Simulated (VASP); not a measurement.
# EuZn (Pm-3m) in VASP: single point with PBE

Aim: the single point of EuZn with PBE.

Program: VASP 6.6.1. These are calculated values, not measurements. Logs are shortened: lines on timing, memory, paths and dates and some standing lists are left out, and cuts for length are marked.

## 1. The structure

It takes space group Pm-3m (No. 221, cubic). Conventional cell: a = 3.812 Å, b = 3.812 Å, c = 3.812 Å, α = 90.00°, β = 90.00°, γ = 90.00°. Eu (site symmetry m-3m) is surrounded by 8 Zn at 3.30 Å. Around Zn (site symmetry m-3m) lie 8 Eu at 3.30 Å.

## 2. Single point, PBE, collinear spin, typed start

Input file INCAR:

```
SYSTEM = EuZn
PREC     = Accurate       ! precision mode
ENCUT    = 520            ! plane-wave cutoff, eV
EDIFF    = 1E-7           ! SCF threshold, eV
ISMEAR   = -1             ! smearing method
SIGMA    = 0.1            ! smearing width, eV
LREAL    = .False.        ! projectors in reciprocal space
LASPH    = .True.         ! aspherical terms in the spheres
NELM     = 150            ! most SCF steps
ALGO     = Normal         ! electronic algorithm
ISIF     = 2              ! what is computed and relaxed
LWAVE    = .False.        ! write WAVECAR
LCHARG   = .False.        ! write CHGCAR
ISPIN    = 2              ! spin polarisation
MAGMOM   = 7 7 0 0        ! initial moments
LORBIT   = 11             ! projections on sites
LMAXMIX  = 6              ! l up to which the mixer works
GGA      = PE             ! functional
NBANDS   = 41             ! bands
```

Input file KPOINTS:

```
Automatic mesh
0
Gamma
  5 6 5
  0 0 0
```

Input file POSCAR:

```
EuZn
1.0
   -3.8123338100      0.0000000000     -3.8123338100
    0.0000000000     -3.8123338100      0.0000000000
   -3.8123338100      0.0000000000      3.8123338100
Eu Zn
2 2
Direct
    0.0000000000      0.0000000000      0.0000000000
    0.5000000000      0.0000000000      0.5000000000
    0.0000000000      0.5000000000      0.5000000000
    0.5000000000      0.5000000000      0.0000000000
```

Potentials or basis: VASP PAW PBE potentials, release 64 (Eu, Zn).

Run with:

```console
$ cat potpaw_PBE.64/Eu/POTCAR potpaw_PBE.64/Zn/POTCAR > POTCAR
$ mpirun -np 1 vasp_std > vasp.out
```

OUTCAR:

```text
SYSTEM = EuZn
   PREC = Accurate
   ENCUT = 520
   EDIFF = 1E-7
   ISMEAR = -1
   LREAL = .False.
   LASPH = .True.
   NELM = 150
   ISIF = 2
   ISPIN = 2
   LORBIT = 11
   GGA = PE

 ion  position               nearest neighbor table
   1  0.000  0.000  0.000-   3 3.30   4 3.30   3 3.30   3 3.30   4 3.30   3 3.30   4 3.30   4 3.30

   2  0.500  0.000  0.500-   3 3.30   4 3.30   4 3.30   3 3.30   4 3.30   4 3.30   3 3.30   3 3.30

   3  0.000  0.500  0.500-   1 3.30   2 3.30   1 3.30   1 3.30   2 3.30   1 3.30   2 3.30   2 3.30

   4  0.500  0.500  0.000-   1 3.30   2 3.30   2 3.30   1 3.30   2 3.30   2 3.30   1 3.30   1 3.30

  LATTYP: Found a simple tetragonal cell.
 ALAT       =     5.3914541784
 C/A-ratio  =     0.7071067812

  Lattice vectors:

 A1 = (   3.8123338100,   0.0000000000,   3.8123338100)
 A2 = (  -3.8123338100,   0.0000000000,   3.8123338100)
 A3 = (   0.0000000000,  -3.8123338100,   0.0000000000)

Analysis of symmetry for initial positions (statically):
=====================================================================
 Subroutine PRICEL returns following result:

  LATTYP: Found a simple cubic cell.
 ALAT       =     3.8123338100
[... 12 lines left out ...]
 Subroutine GETGRP returns: Found 16 space group operations
 (whereof 16 operations were pure point group operations)
 out of a pool of 16 trial point group operations.

The static configuration has the point symmetry D_4h.

Analysis of symmetry for dynamics (positions and initial velocities):
=====================================================================
 Subroutine PRICEL returns following result:

  LATTYP: Found a simple cubic cell.
 ALAT       =     3.8123338100
[... 12 lines left out ...]
 Subroutine GETGRP returns: Found 16 space group operations
 (whereof 16 operations were pure point group operations)
 out of a pool of 16 trial point group operations.

The dynamic configuration has the point symmetry D_4h.

Analysis of structural, dynamic, and magnetic symmetry:
=====================================================================
 Subroutine PRICEL returns following result:

  LATTYP: Found a simple cubic cell.
 ALAT       =     3.8123338100
[... 12 lines left out ...]
 Subroutine GETGRP returns: Found 16 space group operations
 (whereof 16 operations were pure point group operations)
 out of a pool of 16 trial point group operations.

The overall configuration has the point symmetry D_4h.

 Subroutine INISYM returns: Found 16 space group operations
 (whereof 16 operations are pure point group operations),
 and found     2 'primitive' translations

----------------------------------------------------------------------------------------

                                     Primitive cell

  volume of cell :      55.4080

  direct lattice vectors                    reciprocal lattice vectors
     0.000000000  0.000000000 -3.812333810     0.000000000  0.000000000 -0.262306516
     0.000000000 -3.812333810  0.000000000     0.000000000 -0.262306516  0.000000000
    -3.812333810  0.000000000  0.000000000    -0.262306516  0.000000000  0.000000000

  length of vectors
     3.812333810  3.812333810  3.812333810     0.262306516  0.262306516  0.262306516

  position of ions in fractional coordinates (direct lattice)
     0.000000000  0.000000000  0.000000000
     0.500000000  0.500000000  0.500000000

  ion indices of the primitive-cell ions
   primitive index   ion index
                 1           1
                 2           3

----------------------------------------------------------------------------------------

 KPOINTS: Automatic mesh

Automatic generation of k-mesh.
 Grid dimensions read from file:
 generate k-points for:    5    6    5

 Generating k-lattice:

  Cartesian coordinates                     Fractional coordinates (reciprocal lattice)
    -0.026230652  0.000000000 -0.026230652     0.200000000  0.000000000  0.000000000
     0.000000000 -0.043717753  0.000000000     0.000000000  0.166666667  0.000000000
    -0.026230652  0.000000000  0.026230652     0.000000000  0.000000000  0.200000000

  Length of vectors
     0.037095743  0.043717753  0.037095743

  Shift w.r.t. Gamma in fractional coordinates (k-lattice)
     0.000000000  0.000000000  0.000000000

 Subroutine IBZKPT returns following result:
 ===========================================

 Found     24 irreducible k-points:

 Following reciprocal coordinates:
            Coordinates               Weight
  0.000000  0.000000  0.000000      1.000000
  0.200000  0.000000  0.000000      4.000000
  0.400000  0.000000  0.000000      4.000000
  0.000000  0.166667  0.000000      2.000000
  0.200000  0.166667  0.000000      8.000000
  0.400000  0.166667  0.000000      8.000000
[... 16 lines left out ...]
  0.400000  0.333333  0.400000      8.000000
  0.400000  0.500000  0.400000      4.000000
   k-points           NKPTS =     24   k-points in BZ     NKDIM =     24   number of bands    NBANDS=     41
   number of dos      NEDOS =    301   number of ions     NIONS =      4
   total plane-waves  NPLWV =  44800
   dimension x,y,z NGX =    40 NGY =   28 NGZ =   40
   dimension x,y,z NGXF=    80 NGYF=   56 NGZF=   80
   ions per type =               2   2
   NGX,Y,Z   is equivalent  to a cutoff of  12.33, 12.21, 12.33 a.u.
   NGXF,Y,Z  is equivalent  to a cutoff of  24.67, 24.42, 24.67 a.u.
 SYSTEM =  EuZn
   PREC   = accura    normal or accurate (medium, high low for compatibility)
   ISTART =      0    job   : 0-new  1-cont  2-samecut
   ICHARG =      2    charge: 1-file 2-atom 10-const
   ISPIN  =      2    spin polarized calculation?
   LNONCOLLINEAR =      F non collinear calculations
   LSORBIT =      F    spin-orbit coupling
   LASPH  =      T    aspherical Exc in radial PAW
   ENCUT  =  520.0 eV  38.22 Ry    6.18 a.u.  10.02  7.09 10.02*2*pi/ulx,y,z
   NELM   =    150;   NELMIN=  2; NELMDL= -5     # of ELM steps
   EDIFF  = 0.1E-06   stopping-criterion for ELM
   LREAL  =      F    real-space projection
   EDIFFG = 0.1E-05   stopping-criterion for IOM
   NSW    =      0    number of steps for IOM
   IBRION =     -1    ionic relax: 0-MD 1-quasi-New 2-CG
   NFREE  =      0    steps in history (QN), initial steepest desc. (CG)
   ISIF   =      2    stress and relaxation
   ISYM   =      2    0-nonsym 1-usesym 2-fastsym
   POTIM  = 0.5000    time-step for ionic-motion
   TEBEG  =    0.0;   TEEND  =   0.0 temperature during run
   PSTRESS=    0.0 pullay stress
   NELECT =      58.0000    total number of electrons
   NUPDOWN=      -1.0000    fix difference up-down
   EMIN   =  10.00;   EMAX   =-10.00  energy-range for DOS
   EFERMI =   0.00;   METHOD = LEGACY
   ISMEAR =    -1;   SIGMA  =   0.10  broadening in eV -4-tet -1-fermi 0-gaus
   EFERMI_NEDOS =   21; number of points for ismear=-14 and -15
   IALGO  =     38    algorithm
   IMIX   =      4    mixing-type and parameters
     AMIX     =   0.40;   BMIX     =  1.00
     AMIX_MAG =   1.60;   BMIX_MAG =  1.00
  volume/ion in A,a.u.               =      27.70       186.96
  Fermi-wavevector in a.u.,A,eV,Ry     =   1.319319  2.493152 23.682347  1.740603
  Thomas-Fermi vector in A             =   2.449226
   LORBIT       =     11    0 simple, 1 ext, 2 COOP (PROOUT), +10 PAW based schemes
   GGA     = PE    functional components
   LHFCALC =     F    Hartree Fock is set to
   AEXX    =    0.0000 exact exchange contribution
   IVDW    =     0    specifies the selected vdW correction
   LEPSILON=     F    determine dielectric tensor
   LRPA    =     F    only Hartree local field effects (RPA)
 spin polarized calculation
  energy-cutoff  :      520.00
  volume of cell :      110.82
 maximum number of plane-waves:      3000
   NGX = 21   NGY = 15   NGZ = 21

 number of electron      58.0000027 magnetization      13.9765242

 Free energy of the ion-electron system (eV)
  ---------------------------------------------------
  ext. energy  EPLUGINS =         0.00000000
  ---------------------------------------------------
  free energy    TOTEN  =       -26.36027084 eV

  energy without entropy =      -26.17755853  energy(sigma->0) =      -26.26891468

 E-fermi :   2.2073     XC(G=0):  -9.7689

 val. band max:        2.1980151484   @ k =   0.2000   0.1667   0.0000
 cond. band min:       2.2630121631   @ k =   0.0000   0.1667   0.0000
 fundamental gap:      0.0649970147
 Fermi energy:         2.2073142766

 spin component 1

 k-point     1 :       0.0000    0.0000    0.0000
  band No.  band energies     occupation
      1     -39.3057      1.00000
      2     -39.2762      1.00000
      3     -18.1821      1.00000
      4     -18.1821      1.00000
      5     -17.9169      1.00000
      6     -17.9164      1.00000
[... 1045 lines left out ...]
     40       3.2150      0.00004
     41       5.0273      0.00000
 Fermi energy:         2.2073142766

 spin component 2

 k-point     1 :       0.0000    0.0000    0.0000
  band No.  band energies     occupation
      1     -36.2416      1.00000
      2     -36.2033      1.00000
      3     -16.0107      1.00000
      4     -16.0107      1.00000
      5     -15.6803      1.00000
      6     -15.6784      1.00000
[... 1045 lines left out ...]
     40       6.6600      0.00000
     41       6.6926      0.00000

------------------------ aborting loop because EDIFF is reached ----------------------------------------

  FORCE on cell =-STRESS in cart. coord.  units (eV):
  Direction    XX          YY          ZZ          XY          YZ          ZX
  --------------------------------------------------------------------------------------
  -------------------------------------------------------------------------------------
  Total       -1.2596424     -1.2060684     -1.2596424     -0.0000000      0.0000000      0.0000000
  in kB      -18.2118939    -17.4373206    -18.2118939     -0.0000000      0.0000000      0.0000000
  external PRESSURE =     -17.9537028 kB  Pullay stress =       0.0000000 kB

 VOLUME and BASIS-vectors are now :
 -----------------------------------------------------------------------------
  energy-cutoff  :      520.00
  volume of cell :      110.82
      direct lattice vectors                 reciprocal lattice vectors
    -3.812333810  0.000000000 -3.812333810    -0.131153258  0.000000000 -0.131153258
     0.000000000 -3.812333810  0.000000000     0.000000000 -0.262306516  0.000000000
    -3.812333810  0.000000000  3.812333810    -0.131153258  0.000000000  0.131153258

 POSITION                                       TOTAL-FORCE (eV/Angst)
 -----------------------------------------------------------------------------------
      0.00000      0.00000      0.00000         0.000000     -0.000000     -0.000000
     -3.81233      0.00000      0.00000        -0.000000     -0.000000     -0.000000
     -1.90617     -1.90617      1.90617        -0.000000      0.000000      0.000000
     -1.90617     -1.90617     -1.90617         0.000000      0.000000     -0.000000
 -----------------------------------------------------------------------------------
    total drift:                                0.000000      0.000000     -0.000000

  FREE ENERGIE OF THE ION-ELECTRON SYSTEM (eV)
  ---------------------------------------------------
  free  energy   TOTEN  =       -26.3602708357 eV

  energy  without entropy=      -26.1775585266  energy(sigma->0) =      -26.26891468

 total charge

# of ion       s       p       d       f       tot
--------------------------------------------------
    1        2.065   5.722   0.330   6.596  14.713
    2        2.065   5.722   0.330   6.596  14.713
    3        0.695   0.306   9.695   0.000  10.695
    4        0.695   0.306   9.695   0.000  10.695
--------------------------------------------------
tot          5.519  12.056  20.050  13.191  50.817

 magnetization (x)

# of ion       s       p       d       f       tot
--------------------------------------------------
    1       -0.006  -0.104   0.082   6.581   6.554
    2       -0.006  -0.104   0.082   6.581   6.554
    3       -0.018   0.017   0.003   0.000   0.002
    4       -0.018   0.017   0.003   0.000   0.002
--------------------------------------------------
tot         -0.048  -0.174   0.170  13.162  13.111
```

Run time: 3.5 min. Hardware: 1 thread of Intel Xeon Platinum 8488C (Sapphire Rapids), shared host; peak memory 0.35 GiB.

Results:

| Quantity | Value |
| --- | --- |
| Free energy | -26.3603 eV |
| Pressure | -1.8 GPa |
| Band gap on the k mesh | none (metal or under the smearing width) |
| Net moment | 13.98 μB per cell |
| Site moments | Eu +6.55; Zn +0.00 μB |
| Valence electrons inside the program's atomic spheres | Eu 14.71; Zn 10.70 |

Levels at points of the mesh, in eV from the Fermi level:
Spin up:
```tsv
k point	band 32	band 33	band 34	band 35	band 36	band 37	band 38	band 39	band 40	band 41
(0.00, 0.00, 0.00)	-0.42	-0.38	-0.37	0.28	0.28	0.32	0.34	0.34	3.01	3.01
(0.00, 0.50, 0.00)	-0.44	-0.39	-0.39	-0.39	-0.37	-0.37	0.15	0.80	1.61	1.61
```
Spin down:
```tsv
k point	band 18	band 19	band 20	band 21	band 22	band 23	band 24	band 25	band 26	band 27
(0.00, 0.00, 0.00)	-6.79	-6.07	-3.57	0.42	0.42	1.04	1.04	1.08	3.55	3.55
(0.00, 0.50, 0.00)	-6.79	-3.59	-2.44	-1.22	-1.07	-1.07	-1.06	1.67	2.22	2.22
```

Caveat: spin-orbit coupling is left out, which moves the levels of the heavy elements; without U or exact exchange the f levels are misplaced, which can shift volumes. The state reached can hang on the start; a lower one may exist.
